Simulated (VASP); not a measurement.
# NbW (Cmmm) in VASP: electric field gradients with r2SCAN

Aim: the electric field gradients of NbW with r2SCAN.

All numbers are computed with VASP 6.6.1; they aren't measurements. Logs are shortened: lines on timing, memory, paths and dates and some standing lists are left out, and cuts for length are marked.

## Step 1: The cell of the first run

The structure is orthorhombic, space group Cmmm (No. 65). The conventional cell has a = 3.235 Å, b = 4.547 Å, c = 4.598 Å, α = 90.00°, β = 90.00°, γ = 90.00°. Nb (site symmetry mmm) has 6 Nb at 2.79 to 3.23 Å and 8 W at 2.81 to 3.23 Å within 3.7 Å. W (site symmetry mmm) has 6 W at 2.79 to 3.23 Å and 8 Nb at 2.81 to 3.23 Å within 3.7 Å.

## Step 2: Electric field gradients, r2SCAN (16.91 Å³/atom)

Contents of POSCAR:

```
NbW
1.0
    1.6174292500     -2.2736268592      0.0000000000
    1.6174292500      2.2736268592      0.0000000000
    0.0000000000      0.0000000000      4.5984946638
Nb W
1 1
Direct
    0.0000000000      0.0000000000      0.0000000000
    0.5000000000      0.5000000000      0.5000000000
```

Contents of INCAR.step1:

```
ALGO = Normal
EDIFF = 1E-4
ENCUT = 520
GGA = PE
ISMEAR = -1
LASPH = T
LCHARG = F
LREAL = F
LWAVE = T
NBANDS = 20
NELM = 60
PREC = Accurate
SIGMA = 0.05
```

Contents of INCAR.step2:

```
ALGO = Normal
EDIFF = 1E-8
ENCUT = 520
ISIF = 2
ISMEAR = -1
ISTART = 1
LASPH = T
LCHARG = F
LEFG = T
LMIXTAU = T
LREAL = F
LWAVE = F
METAGGA = R2SCAN
NBANDS = 20
NELM = 60
PREC = Accurate
SIGMA = 0.05
```

Contents of KPOINTS:

```
k-points
0
Gamma
  14 14 8
```

Potentials or basis: VASP PAW PBE potentials, release 64 (Nb_sv, W_sv).

Run with:

```
$ cat potpaw_PBE.64/Nb_sv/POTCAR potpaw_PBE.64/W_sv/POTCAR > POTCAR
$ cp INCAR.step1 INCAR
$ mpirun -np 1 vasp_std > vasp.out
$ cp INCAR.step2 INCAR
$ mpirun -np 1 vasp_std > vasp.out
```

OUTCAR:

```text
EDIFF = 1E-8
   ENCUT = 520
   ISIF = 2
   ISMEAR = -1
   ISTART = 1
   LASPH = T
   LREAL = F
   METAGGA = R2SCAN
   NELM = 60
   PREC = Accurate

 ion  position               nearest neighbor table
   1  0.000  0.000  0.000-   2 2.81   2 2.81   2 2.81   2 2.81   2 3.23   2 3.23   2 3.23   2 3.23

   2  0.500  0.500  0.500-   1 2.81   1 2.81   1 2.81   1 2.81   1 3.23   1 3.23   1 3.23   1 3.23

  LATTYP: Found a base centered orthorhombic cell.
 ALAT       =     3.2348585000
 B/A-ratio  =     1.4057040573
 C/A-ratio  =     1.4215443006

  Lattice vectors:

 A1 = (   1.6174292500,  -2.2736268592,   0.0000000000)
 A2 = (   1.6174292500,   2.2736268592,   0.0000000000)
 A3 = (   0.0000000000,   0.0000000000,   4.5984946638)

Analysis of symmetry for initial positions (statically):
=====================================================================
 Subroutine PRICEL returns:
 Original cell was already a primitive cell.

 Routine SETGRP: Setting up the symmetry group for a
 base centered orthorhombic supercell.

 Subroutine GETGRP returns: Found  8 space group operations
 (whereof  8 operations were pure point group operations)
 out of a pool of  8 trial point group operations.

The static configuration has the point symmetry D_2h.

Analysis of symmetry for dynamics (positions and initial velocities):
=====================================================================
 Subroutine PRICEL returns:
 Original cell was already a primitive cell.

 Routine SETGRP: Setting up the symmetry group for a
 base centered orthorhombic supercell.

 Subroutine GETGRP returns: Found  8 space group operations
 (whereof  8 operations were pure point group operations)
 out of a pool of  8 trial point group operations.

The dynamic configuration has the point symmetry D_2h.

 Subroutine INISYM returns: Found  8 space group operations
 (whereof  8 operations are pure point group operations),
 and found     1 'primitive' translations

----------------------------------------------------------------------------------------

                                     Primitive cell

  volume of cell :      33.8213

  direct lattice vectors                    reciprocal lattice vectors
     1.617429250 -2.273626859  0.000000000     0.309132532 -0.219912954  0.000000000
     1.617429250  2.273626859  0.000000000     0.309132532  0.219912954  0.000000000
     0.000000000  0.000000000  4.598494664     0.000000000  0.000000000  0.217462468

  length of vectors
     2.790243085  2.790243085  4.598494664     0.379373998  0.379373998  0.217462468

  position of ions in fractional coordinates (direct lattice)
     0.000000000  0.000000000  0.000000000
     0.500000000  0.500000000  0.500000000

  ion indices of the primitive-cell ions
   primitive index   ion index
                 1           1
                 2           2

----------------------------------------------------------------------------------------

 KPOINTS: k-points

Automatic generation of k-mesh.
 Grid dimensions read from file:
 generate k-points for:   14   14    8

 Generating k-lattice:

  Cartesian coordinates                     Fractional coordinates (reciprocal lattice)
     0.022080895 -0.015708068  0.000000000     0.071428571  0.000000000  0.000000000
     0.022080895  0.015708068  0.000000000     0.000000000  0.071428571  0.000000000
     0.000000000  0.000000000  0.027182809     0.000000000  0.000000000  0.125000000

  Length of vectors
     0.027098143  0.027098143  0.027182809

  Shift w.r.t. Gamma in fractional coordinates (k-lattice)
     0.000000000  0.000000000  0.000000000

 Subroutine IBZKPT returns following result:
 ===========================================

 Found    285 irreducible k-points:

 Following reciprocal coordinates:
            Coordinates               Weight
  0.000000  0.000000  0.000000      1.000000
  0.071429  0.000000  0.000000      4.000000
  0.142857  0.000000  0.000000      4.000000
  0.214286 -0.000000  0.000000      4.000000
  0.285714 -0.000000  0.000000      4.000000
  0.357143 -0.000000  0.000000      4.000000
[... 16 lines left out ...]
  0.214286  0.142857  0.000000      4.000000
  0.285714  0.142857  0.000000      4.000000
 [... further k-points ...]
   k-points           NKPTS =    285   k-points in BZ     NKDIM =    285   number of bands    NBANDS=     20
   number of dos      NEDOS =    301   number of ions     NIONS =      2
   total plane-waves  NPLWV =  20736
   dimension x,y,z NGX =    24 NGY =   24 NGZ =   36
   dimension x,y,z NGXF=    48 NGYF=   48 NGZF=   72
   ions per type =               1   1
   NGX,Y,Z   is equivalent  to a cutoff of  14.30, 14.30, 13.01 a.u.
   NGXF,Y,Z  is equivalent  to a cutoff of  28.60, 28.60, 26.03 a.u.
 SYSTEM =  unknown system
   PREC   = accura    normal or accurate (medium, high low for compatibility)
   ISTART =      1    job   : 0-new  1-cont  2-samecut
   ICHARG =      0    charge: 1-file 2-atom 10-const
   ISPIN  =      1    spin polarized calculation?
   LNONCOLLINEAR =      F non collinear calculations
   LSORBIT =      F    spin-orbit coupling
   LASPH  =      T    aspherical Exc in radial PAW
   ENCUT  =  520.0 eV  38.22 Ry    6.18 a.u.   5.19  5.19  8.55*2*pi/ulx,y,z
   NELM   =     60;   NELMIN=  2; NELMDL=  0     # of ELM steps
   EDIFF  = 0.1E-07   stopping-criterion for ELM
   LREAL  =      F    real-space projection
   EDIFFG = 0.1E-06   stopping-criterion for IOM
   NSW    =      0    number of steps for IOM
   IBRION =     -1    ionic relax: 0-MD 1-quasi-New 2-CG
   NFREE  =      0    steps in history (QN), initial steepest desc. (CG)
   ISIF   =      2    stress and relaxation
   ISYM   =      2    0-nonsym 1-usesym 2-fastsym
   POTIM  = 0.5000    time-step for ionic-motion
   TEBEG  =    0.0;   TEEND  =   0.0 temperature during run
   PSTRESS=    0.0 pullay stress
   NELECT =      27.0000    total number of electrons
   NUPDOWN=      -1.0000    fix difference up-down
   EMIN   =  10.00;   EMAX   =-10.00  energy-range for DOS
   EFERMI =   0.00;   METHOD = LEGACY
   ISMEAR =    -1;   SIGMA  =   0.05  broadening in eV -4-tet -1-fermi 0-gaus
   EFERMI_NEDOS =   21; number of points for ismear=-14 and -15
   IALGO  =     38    algorithm
   IMIX   =      4    mixing-type and parameters
     AMIX     =   0.40;   BMIX     =  1.00
     AMIX_MAG =   1.60;   BMIX_MAG =  1.00
  volume/ion in A,a.u.               =      16.91       114.12
  Fermi-wavevector in a.u.,A,eV,Ry     =   1.518679  2.869887 31.380291  2.306386
  Thomas-Fermi vector in A             =   2.627767
   LORBIT       =      0    0 simple, 1 ext, 2 COOP (PROOUT), +10 PAW based schemes
   METAGGA = R2SCAN    functional components
   LHFCALC =     F    Hartree Fock is set to
   AEXX    =    0.0000 exact exchange contribution
   IVDW    =     0    specifies the selected vdW correction
   LEPSILON=     F    determine dielectric tensor
   LRPA    =     F    only Hartree local field effects (RPA)
 non-spin polarized calculation
  energy-cutoff  :      520.00
  volume of cell :       33.82
 maximum number of plane-waves:       930
 NGX is ok and might be reduce to    24
   NGX = 11   NGY = 11   NGZ = 17

 number of electron      26.9999999 magnetization

 Free energy of the ion-electron system (eV)
  ---------------------------------------------------
  ext. energy  EPLUGINS =         0.00000000
  ---------------------------------------------------
  free energy    TOTEN  =       -76.28604907 eV

  energy without entropy =      -76.27383655  energy(sigma->0) =      -76.27994281

 E-fermi :  10.8634     XC(G=0): -14.2664

 val. band max:       10.8544969812   @ k =   0.5000   0.2143   0.0000
 cond. band min:      10.8636076730   @ k =   0.3571  -0.0000   0.2500
 fundamental gap:      0.0091106918
 Fermi energy:        10.8633720605

 k-point     1 :       0.0000    0.0000    0.0000
  band No.  band energies     occupation
      1     -64.4626      2.00000
      2     -45.1387      2.00000
      3     -28.1139      2.00000
      4     -27.6867      2.00000
      5     -27.4763      2.00000
      6     -20.4749      2.00000
[... 12 lines left out ...]
     19      15.3435      0.00000
     20      17.6651      0.00000
[... 507 lines left out ...]
 k-point    24 :       0.2857    0.1429    0.0000
  band No.  band energies     occupation
      1     -64.4135      2.00000
      2     -44.9940      2.00000
      3     -28.1421      2.00000
      4     -27.9907      2.00000
      5     -27.7540      2.00000
      6     -20.6889      2.00000
[... 12 lines left out ...]
     19      15.6987      0.00000
     20      20.3190      0.00000

 [... further k-points ...]

------------------------ aborting loop because EDIFF is reached ----------------------------------------

  FORCE on cell =-STRESS in cart. coord.  units (eV):
  Direction    XX          YY          ZZ          XY          YZ          ZX
  --------------------------------------------------------------------------------------
  -------------------------------------------------------------------------------------
  Total       -0.3536180     -0.3468394     -0.3998306     -0.0000000      0.0000000      0.0000000
  in kB      -16.7515414    -16.4304243    -18.9407169     -0.0000000      0.0000000      0.0000000
  external PRESSURE =     -17.3742275 kB  Pullay stress =       0.0000000 kB

 VOLUME and BASIS-vectors are now :
 -----------------------------------------------------------------------------
  energy-cutoff  :      520.00
  volume of cell :       33.82
      direct lattice vectors                 reciprocal lattice vectors
     1.617429250 -2.273626859  0.000000000     0.309132532 -0.219912954  0.000000000
     1.617429250  2.273626859  0.000000000     0.309132532  0.219912954  0.000000000
     0.000000000  0.000000000  4.598494664     0.000000000  0.000000000  0.217462468

 POSITION                                       TOTAL-FORCE (eV/Angst)
 -----------------------------------------------------------------------------------
      0.00000      0.00000      0.00000        -0.000000      0.000000      0.000000
      1.61743      0.00000      2.29925         0.000000      0.000000      0.000000
 -----------------------------------------------------------------------------------
    total drift:                                0.000000      0.000000     -0.000000

  FREE ENERGIE OF THE ION-ELECTRON SYSTEM (eV)
  ---------------------------------------------------
  free  energy   TOTEN  =       -76.2860490710 eV

  energy  without entropy=      -76.2738365519  energy(sigma->0) =      -76.27994281

 Electric field gradients (V/A^2)
---------------------------------------------------------------------
 ion       V_xx      V_yy      V_zz      V_xy      V_xz      V_yz
---------------------------------------------------------------------
   1      -4.333    49.722   -45.390    -0.000    -0.000    -0.000
   2       2.300   -88.648    86.348    -0.000     0.000     0.000
---------------------------------------------------------------------

 Electric field gradients after diagonalization (V/A^2)
 (convention: |V_zz| > |V_xx| > |V_yy|)
----------------------------------------------------------------------
 ion       V_xx      V_yy      V_zz     asymmetry (V_yy - V_xx)/ V_zz
----------------------------------------------------------------------
   1     -45.390    -4.333    49.722       0.826
   2      86.348     2.300   -88.648       0.948
----------------------------------------------------------------------

           NMR quadrupolar parameters

 Cq : quadrupolar parameter    Cq=e*Q*V_zz/h
 eta: asymmetry parameters     (V_yy - V_xx)/ V_zz
 Q  : nuclear electric quadrupole moment in mb (millibarn)
----------------------------------------------------------------------
 ion       Cq(MHz)       eta       Q (mb)
----------------------------------------------------------------------
   1       0.120       0.826       1.000
   2      -0.214       0.948       1.000
----------------------------------------------------------------------
```

Wall time 12 min (1 thread of Intel Xeon 8481C, shared host); peak memory 0.32 GiB.

Results:

- Free energy: -76.2860 eV
- Pressure: -1.7 GPa
- Band gap on the k mesh: zero (an odd number of electrons rules out a gap without spin polarisation)
- Largest electric field gradient by atom: Nb +49.7; W -88.6 V/Å²

Stress tensor (GPa, compression positive):
```
-1.68  0.00  0.00
 0.00 -1.64  0.00
 0.00  0.00 -1.89
```

Electric field gradients, principal values (V/Å²):
| atom | least | middle | greatest (by size) |
| --- | --- | --- | --- |
| 1 Nb | -4.333 | -45.390 | 49.722 |
| 2 W | 2.300 | 86.348 | -88.648 |

Caveat: without QUAD_EFG the Cq values of the log hold for a quadrupole moment of 1 mb, not for the nuclei; the PAW data sets were made with another functional, which shifts forces and pressure a little; spin-orbit coupling is left out, which moves the levels of the heavy elements.
